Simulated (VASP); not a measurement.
# Cu8C in VASP: a series of runs

The runs below take Cu8C through single point, with PBEsol.

All numbers are computed with VASP 6.6.1; they aren't measurements. Logs are shortened: lines on timing, memory, paths and dates and some standing lists are left out, and cuts for length are marked.

### Step 1. The cell of the first run

The cell holds a slab with vacuum, 9 atoms: a = 2.520 Å, b = 2.520 Å, c = 33.412 Å, α = 90.00°, β = 90.00°, γ = 120.00°.

### Step 2. Single point, PBEsol

INCAR reads:

```
SYSTEM = Cu8C
PREC = Accurate
ENCUT = 520
EDIFF = 1E-6
ISMEAR = 0
SIGMA = 0.1
LREAL = .False.
LASPH = .True.
NELM = 80
ALGO = Normal
ISIF = 2
LWAVE = .False.
LCHARG = .False.
LDIPOL = .True.
IDIPOL = 3
DIPOL = 0.5 0.5 0.500
GGA = PS
NBANDS = 56
```

KPOINTS reads:

```
Automatic mesh
0
Gamma
  12 12 1
  0 0 0
```

POSCAR reads:

```
Cu8C
1.0
    2.5197984277      0.0000000000      0.0000000000
   -1.2598992139      2.1822094508      0.0000000000
    0.0000000000      0.0000000000     33.4116958754
Cu C
8 1
Direct
    0.3333333333      0.6666666667      0.2544019326
    0.0000000000      0.0000000000      0.3160214835
    0.6666666667      0.3333333333      0.3776410345
    0.0000000000      0.0000000000      0.4392605854
    0.3333333333      0.6666666667      0.5008433047
    0.0000000000      0.0000000000      0.5623583809
    0.6666666667      0.3333333333      0.6237916915
    0.0000000000      0.0000000000      0.6866743255
    0.0000000000      0.0000000000      0.7424335916
```

Potentials or basis: VASP PAW PBE potentials, release 64 (Cu, C).

Run with:

```sh
$ cat potpaw_PBE.64/Cu/POTCAR potpaw_PBE.64/C/POTCAR > POTCAR
$ mpirun -np 1 vasp_std > vasp.out
```

OUTCAR:

```text
SYSTEM = Cu8C
   PREC = Accurate
   ENCUT = 520
   EDIFF = 1E-6
   ISMEAR = 0
   LREAL = .False.
   LASPH = .True.
   NELM = 80
   ISIF = 2
   GGA = PS

 ion  position               nearest neighbor table
   1  0.333  0.667  0.254-   2 2.52   2 2.52   2 2.52
   2  0.000  0.000  0.316-   1 2.52   1 2.52   1 2.52   3 2.52   3 2.52   3 2.52
   3  0.667  0.333  0.378-   4 2.52   4 2.52   4 2.52   2 2.52   2 2.52   2 2.52
   4  0.000  0.000  0.439-   5 2.52   5 2.52   5 2.52   3 2.52   3 2.52   3 2.52
   5  0.333  0.667  0.501-   6 2.52   6 2.52   6 2.52   4 2.52   4 2.52   4 2.52
   6  0.000  0.000  0.562-   7 2.52   7 2.52   7 2.52   5 2.52   5 2.52   5 2.52
   7  0.667  0.333  0.624-   6 2.52   6 2.52   6 2.52   8 2.56   8 2.56   8 2.56
   8  0.000  0.000  0.687-   9 1.86   7 2.56   7 2.56   7 2.56
   9  0.000  0.000  0.742-   8 1.86

  LATTYP: Found a hexagonal cell.
 ALAT       =     2.5197984277
 C/A-ratio  =    13.2596701022

  Lattice vectors:

 A1 = (   2.5197984277,   0.0000000000,   0.0000000000)
 A2 = (  -1.2598992139,   2.1822094508,   0.0000000000)
 A3 = (   0.0000000000,   0.0000000000,  33.4116958754)

Analysis of symmetry for initial positions (statically):
=====================================================================
 Subroutine PRICEL returns:
 Original cell was already a primitive cell.

 Routine SETGRP: Setting up the symmetry group for a
 hexagonal supercell.

 Subroutine GETGRP returns: Found  6 space group operations
 (whereof  6 operations were pure point group operations)
 out of a pool of 24 trial point group operations.

The static configuration has the point symmetry C_3v.

Analysis of symmetry for dynamics (positions and initial velocities):
=====================================================================
 Subroutine PRICEL returns:
 Original cell was already a primitive cell.

 Routine SETGRP: Setting up the symmetry group for a
 hexagonal supercell.

 Subroutine GETGRP returns: Found  6 space group operations
 (whereof  6 operations were pure point group operations)
 out of a pool of 24 trial point group operations.

The dynamic configuration has the point symmetry C_3v.

 Subroutine INISYM returns: Found  6 space group operations
 (whereof  6 operations are pure point group operations),
 and found     1 'primitive' translations

----------------------------------------------------------------------------------------

                                     Primitive cell

  volume of cell :     183.7218

  direct lattice vectors                    reciprocal lattice vectors
     2.519798428  0.000000000  0.000000000     0.396857141  0.229125577  0.000000000
    -1.259899214  2.182209451  0.000000000     0.000000000  0.458251154  0.000000000
     0.000000000  0.000000000 33.411695875     0.000000000  0.000000000  0.029929639

  length of vectors
     2.519798428  2.519798428 33.411695875     0.458251154  0.458251154  0.029929639

  position of ions in fractional coordinates (direct lattice)
     0.333333333  0.666666667  0.254401933
     0.000000000  0.000000000  0.316021484
     0.666666667  0.333333333  0.377641035
     0.000000000  0.000000000  0.439260585
     0.333333333  0.666666667  0.500843305
     0.000000000  0.000000000  0.562358381
     0.666666667  0.333333333  0.623791692
     0.000000000  0.000000000  0.686674326
     0.000000000  0.000000000  0.742433592

  ion indices of the primitive-cell ions
   primitive index   ion index
                 1           1
                 2           2
                 3           3
                 4           4
                 5           5
                 6           6
                 7           7
                 8           8
                 9           9

----------------------------------------------------------------------------------------

 KPOINTS: Automatic mesh

Automatic generation of k-mesh.
 Grid dimensions read from file:
 generate k-points for:   12   12    1

 Generating k-lattice:

  Cartesian coordinates                     Fractional coordinates (reciprocal lattice)
     0.033071428  0.019093798  0.000000000     0.083333333 -0.000000000  0.000000000
     0.000000000  0.038187596  0.000000000     0.000000000  0.083333333  0.000000000
     0.000000000  0.000000000  0.029929639     0.000000000  0.000000000  1.000000000

  Length of vectors
     0.038187596  0.038187596  0.029929639

  Shift w.r.t. Gamma in fractional coordinates (k-lattice)
     0.000000000  0.000000000  0.000000000

 Subroutine IBZKPT returns following result:
 ===========================================

 Found     19 irreducible k-points:

 Following reciprocal coordinates:
            Coordinates               Weight
  0.000000  0.000000  0.000000      1.000000
  0.083333 -0.000000  0.000000      6.000000
  0.166667 -0.000000  0.000000      6.000000
  0.250000  0.000000  0.000000      6.000000
  0.333333  0.000000  0.000000      6.000000
  0.416667 -0.000000  0.000000      6.000000
[... 11 lines left out ...]
  0.333333  0.250000  0.000000     12.000000
  0.333333  0.333333  0.000000      2.000000
   k-points           NKPTS =     19   k-points in BZ     NKDIM =     19   number of bands    NBANDS=     56
   number of dos      NEDOS =    301   number of ions     NIONS =      9
   total plane-waves  NPLWV = 100000
   dimension x,y,z NGX =    20 NGY =   20 NGZ =  250
   dimension x,y,z NGXF=    40 NGYF=   40 NGZF=  500
   ions per type =               8   1
   NGX,Y,Z   is equivalent  to a cutoff of  13.20, 13.20, 12.44 a.u.
   NGXF,Y,Z  is equivalent  to a cutoff of  26.39, 26.39, 24.88 a.u.
 SYSTEM =  Cu8C
   PREC   = accura    normal or accurate (medium, high low for compatibility)
   ISTART =      0    job   : 0-new  1-cont  2-samecut
   ICHARG =      2    charge: 1-file 2-atom 10-const
   ISPIN  =      1    spin polarized calculation?
   LNONCOLLINEAR =      F non collinear calculations
   LSORBIT =      F    spin-orbit coupling
   LASPH  =      T    aspherical Exc in radial PAW
   ENCUT  =  520.0 eV  38.22 Ry    6.18 a.u.   4.69  4.69 62.12*2*pi/ulx,y,z
   NELM   =     80;   NELMIN=  2; NELMDL= -5     # of ELM steps
   EDIFF  = 0.1E-05   stopping-criterion for ELM
   LREAL  =      F    real-space projection
   EDIFFG = 0.1E-04   stopping-criterion for IOM
   NSW    =      0    number of steps for IOM
   IBRION =     -1    ionic relax: 0-MD 1-quasi-New 2-CG
   NFREE  =      0    steps in history (QN), initial steepest desc. (CG)
   ISIF   =      2    stress and relaxation
   ISYM   =      2    0-nonsym 1-usesym 2-fastsym
   POTIM  = 0.5000    time-step for ionic-motion
   TEBEG  =    0.0;   TEEND  =   0.0 temperature during run
   PSTRESS=    0.0 pullay stress
   NELECT =      92.0000    total number of electrons
   NUPDOWN=      -1.0000    fix difference up-down
   EMIN   =  10.00;   EMAX   =-10.00  energy-range for DOS
   EFERMI =   0.00;   METHOD = LEGACY
   ISMEAR =     0;   SIGMA  =   0.10  broadening in eV -4-tet -1-fermi 0-gaus
   EFERMI_NEDOS =   21; number of points for ismear=-14 and -15
   IALGO  =     38    algorithm
   IMIX   =      4    mixing-type and parameters
     AMIX     =   0.40;   BMIX     =  1.00
     AMIX_MAG =   1.60;   BMIX_MAG =  1.00
  volume/ion in A,a.u.               =      20.41       137.76
  Fermi-wavevector in a.u.,A,eV,Ry     =   1.300021  2.456684 22.994605  1.690056
  Thomas-Fermi vector in A             =   2.431247
   LORBIT       =      0    0 simple, 1 ext, 2 COOP (PROOUT), +10 PAW based schemes
   GGA     = PS    functional components
   LHFCALC =     F    Hartree Fock is set to
   AEXX    =    0.0000 exact exchange contribution
   IVDW    =     0    specifies the selected vdW correction
   LEPSILON=     F    determine dielectric tensor
   LRPA    =     F    only Hartree local field effects (RPA)
 non-spin polarized calculation
 Gauss-broadening in eV      SIGMA  =   0.10
  energy-cutoff  :      520.00
  volume of cell :      183.72
 maximum number of plane-waves:      5021
 NGX is ok and might be reduce to    20
   NGX =  9   NGY =  9   NGZ =125

 dipolmoment           0.000000      0.000000     -0.005802 electrons x Angstroem

 number of electron      92.0000026 magnetization

 dipolmoment           0.000000      0.000000      0.049149 electrons x Angstroem

 Free energy of the ion-electron system (eV)
  ---------------------------------------------------
  ext. energy  EPLUGINS =         0.00000000
  ---------------------------------------------------
  free energy    TOTEN  =       -38.51030554 eV

  energy without entropy =      -38.48633788  energy(sigma->0) =      -38.49832171

 E-fermi :   1.4896     XC(G=0):  -7.5941

 val. band max:        1.4825649765   @ k =   0.4167  -0.0000   0.0000
 cond. band min:       1.4998222959   @ k =   0.0833  -0.0000   0.0000
 fundamental gap:      0.0172573195
 Fermi energy:         1.4896299504

 k-point     1 :       0.0000    0.0000    0.0000
  band No.  band energies     occupation
      1     -11.0726      2.00000
      2      -8.0068      2.00000
      3      -7.6095      2.00000
      4      -6.9887      2.00000
      5      -6.1603      2.00000
      6      -5.2647      2.00000
[... 48 lines left out ...]
     55       6.9871      0.00000
     56       7.6106      0.00000

 k-point     2 :       0.0833   -0.0000    0.0000
  band No.  band energies     occupation
      1     -10.9037      2.00000
      2      -7.7769      2.00000
      3      -7.3839      2.00000
      4      -6.7700      2.00000
      5      -5.9508      2.00000
      6      -5.0662      2.00000
[... 48 lines left out ...]
     55       7.1656      0.00000
     56       7.8142      0.00000
[... 942 lines left out ...]
     55       7.6131      0.00000
     56       7.7104      0.00000

 k-point    19 :       0.3333    0.3333    0.0000
  band No.  band energies     occupation
      1      -6.1504      2.00000
      2      -3.0422      2.00000
      3      -2.9696      2.00000
      4      -2.7202      2.00000
      5      -2.6664      2.00000
      6      -2.6648      2.00000
[... 48 lines left out ...]
     55       6.3053      0.00000
     56       6.6798      0.00000

------------------------ aborting loop because EDIFF is reached ----------------------------------------

 vacuum level on the upper side and lower side of the slab       (xc-potential included)         0.505        -1.070

  FORCE on cell =-STRESS in cart. coord.  units (eV):
  Direction    XX          YY          ZZ          XY          YZ          ZX
  --------------------------------------------------------------------------------------
  -------------------------------------------------------------------------------------
  Total       -2.7870153     -2.7870153      0.1066970      0.0000000      0.0000000     -0.0000000
  in kB      -24.3046396    -24.3046396      0.9304691      0.0000000      0.0000000     -0.0000000
  external PRESSURE =     -15.8929367 kB  Pullay stress =       0.0000000 kB

 VOLUME and BASIS-vectors are now :
 -----------------------------------------------------------------------------
  energy-cutoff  :      520.00
  volume of cell :      183.72
      direct lattice vectors                 reciprocal lattice vectors
     2.519798428  0.000000000  0.000000000     0.396857141  0.229125577  0.000000000
    -1.259899214  2.182209451  0.000000000     0.000000000  0.458251154  0.000000000
     0.000000000  0.000000000 33.411695875     0.000000000  0.000000000  0.029929639

 POSITION                                       TOTAL-FORCE (eV/Angst)
 -----------------------------------------------------------------------------------
     -0.00000      1.45481      8.50000        -0.000000      0.000000      0.057524
      0.00000      0.00000     10.55881         0.000000      0.000000     -0.029684
      1.25990      0.72740     12.61763         0.000000      0.000000     -0.024247
      0.00000      0.00000     14.67644         0.000000      0.000000     -0.029709
     -0.00000      1.45481     16.73402         0.000000      0.000000      0.001481
      0.00000      0.00000     18.78935         0.000000      0.000000     -0.000012
      1.25990      0.72740     20.84194         0.000000     -0.000000     -0.002853
      0.00000      0.00000     22.94295        -0.000000      0.000000     -0.036678
      0.00000      0.00000     24.80597        -0.000000     -0.000000      0.064178
 -----------------------------------------------------------------------------------
    total drift:                               -0.000000      0.000001     -0.002515

  FREE ENERGIE OF THE ION-ELECTRON SYSTEM (eV)
  ---------------------------------------------------
  free  energy   TOTEN  =       -38.5103055416 eV

  energy  without entropy=      -38.4863378846  energy(sigma->0) =      -38.49832171

 vacuum level on the upper side and lower side of the slab         7.810         6.208
```

Wall time 13 min (1 thread of Intel Xeon Platinum 8259CL at 2.50GHz (Skylake/Cascade Lake), shared host); peak memory 0.38 GiB.

Results:

| Quantity | Value |
| --- | --- |
| Free energy | -38.5103 eV |
| Largest force | 0.064 eV/Å |
| Band gap on the k mesh | zero (bands 46 and 47 overlap by 5.11 eV) |

Forces on the atoms (eV/Å):
```
Cu   0.000  0.000  0.058
Cu   0.000  0.000 -0.030
Cu   0.000  0.000 -0.024
Cu   0.000  0.000 -0.030
Cu   0.000  0.000  0.001
Cu   0.000  0.000  0.000
Cu   0.000  0.000 -0.003
Cu   0.000  0.000 -0.037
C    0.000  0.000  0.064
```

Levels at points of the mesh, in eV from the Fermi level:
```
           k point  band 44  band 45  band 46  band 47  band 48  band 49  band 50  band 51
(0.00, 0.00, 0.00)    -1.81    -1.71    -1.70    -1.70    -1.61    -1.61    -0.61     4.19
(0.50, 0.00, 0.00)    -0.05     0.28     0.77     0.89     1.20     1.44     1.62     1.71
```

Caveat: the PAW data sets were made with another functional, which shifts forces and pressure a little.

### Step 3. Single point, PBEsol

Edit INCAR of step 2 so:

```diff
@@ -8,3 +8,3 @@
 LASPH = .True.
-NELM = 80
+NELM = 60
 ALGO = Normal
@@ -15,3 +15,3 @@
 IDIPOL = 3
-DIPOL = 0.5 0.5 0.500
+DIPOL = 0.5 0.5 0.499
 GGA = PS
```

KPOINTS reads:

```
regular mesh
0
Gamma
  12 12 1
  0 0 0
```

POSCAR reads:

```
Cu8C
1.0
    2.5197984277      0.0000000000      0.0000000000
   -1.2598992139      2.1822094508      0.0000000000
    0.0000000000      0.0000000000     33.4116958754
Cu C
8 1
Direct
    0.3333333333      0.6666666667      0.2544019326
    0.0000000000      0.0000000000      0.3160214835
    0.6666666667      0.3333333333      0.3776410345
    0.0000000000      0.0000000000      0.4392605854
    0.3333333333      0.6666666667      0.5007175104
    0.0000000000      0.0000000000      0.5622486451
    0.6666666667      0.3333333333      0.6237839554
    0.0000000000      0.0000000000      0.6866979187
    0.3333333333      0.6666666667      0.7282516867
```

Potentials or basis: VASP PAW PBE potentials, release 64 (Cu, C).

Run with:

```sh
$ cat potpaw_PBE.64/Cu/POTCAR potpaw_PBE.64/C/POTCAR > POTCAR
$ mpirun -np 1 vasp_std > vasp.out
```

Wall time 14 min (1 thread of Intel Xeon Platinum 8259CL at 2.50GHz (Skylake/Cascade Lake), shared host); peak memory 0.38 GiB.

Results (log left out):

| Quantity | Value |
| --- | --- |
| Free energy | -38.9388 eV |
| Largest force | 0.078 eV/Å |
| Band gap on the k mesh | zero (bands 46 and 47 overlap by 5.03 eV) |

Forces on the atoms (eV/Å):
```
Cu   0.000  0.000  0.053
Cu   0.000  0.000 -0.028
Cu   0.000  0.000 -0.031
Cu   0.000  0.000 -0.020
Cu   0.000  0.000  0.000
Cu   0.000  0.000 -0.001
Cu   0.000  0.000  0.005
Cu   0.000  0.000 -0.055
C    0.000  0.000  0.078
```

Levels at points of the mesh, in eV from the Fermi level:
```
           k point  band 43  band 44  band 45  band 46  band 47  band 48  band 49  band 50  band 51  band 52
(0.00, 0.00, 0.00)    -1.83    -1.83    -1.72    -1.72    -1.63    -1.63    -1.28    -0.61     4.39     4.82
(0.50, 0.00, 0.00)    -0.47    -0.16     0.00     0.28     1.00     1.22     1.46     1.61     3.00     4.12
```

Caveat: the PAW data sets were made with another functional, which shifts forces and pressure a little.

The gap in the log of VASP goes by the Fermi energy; the results here count the filled bands.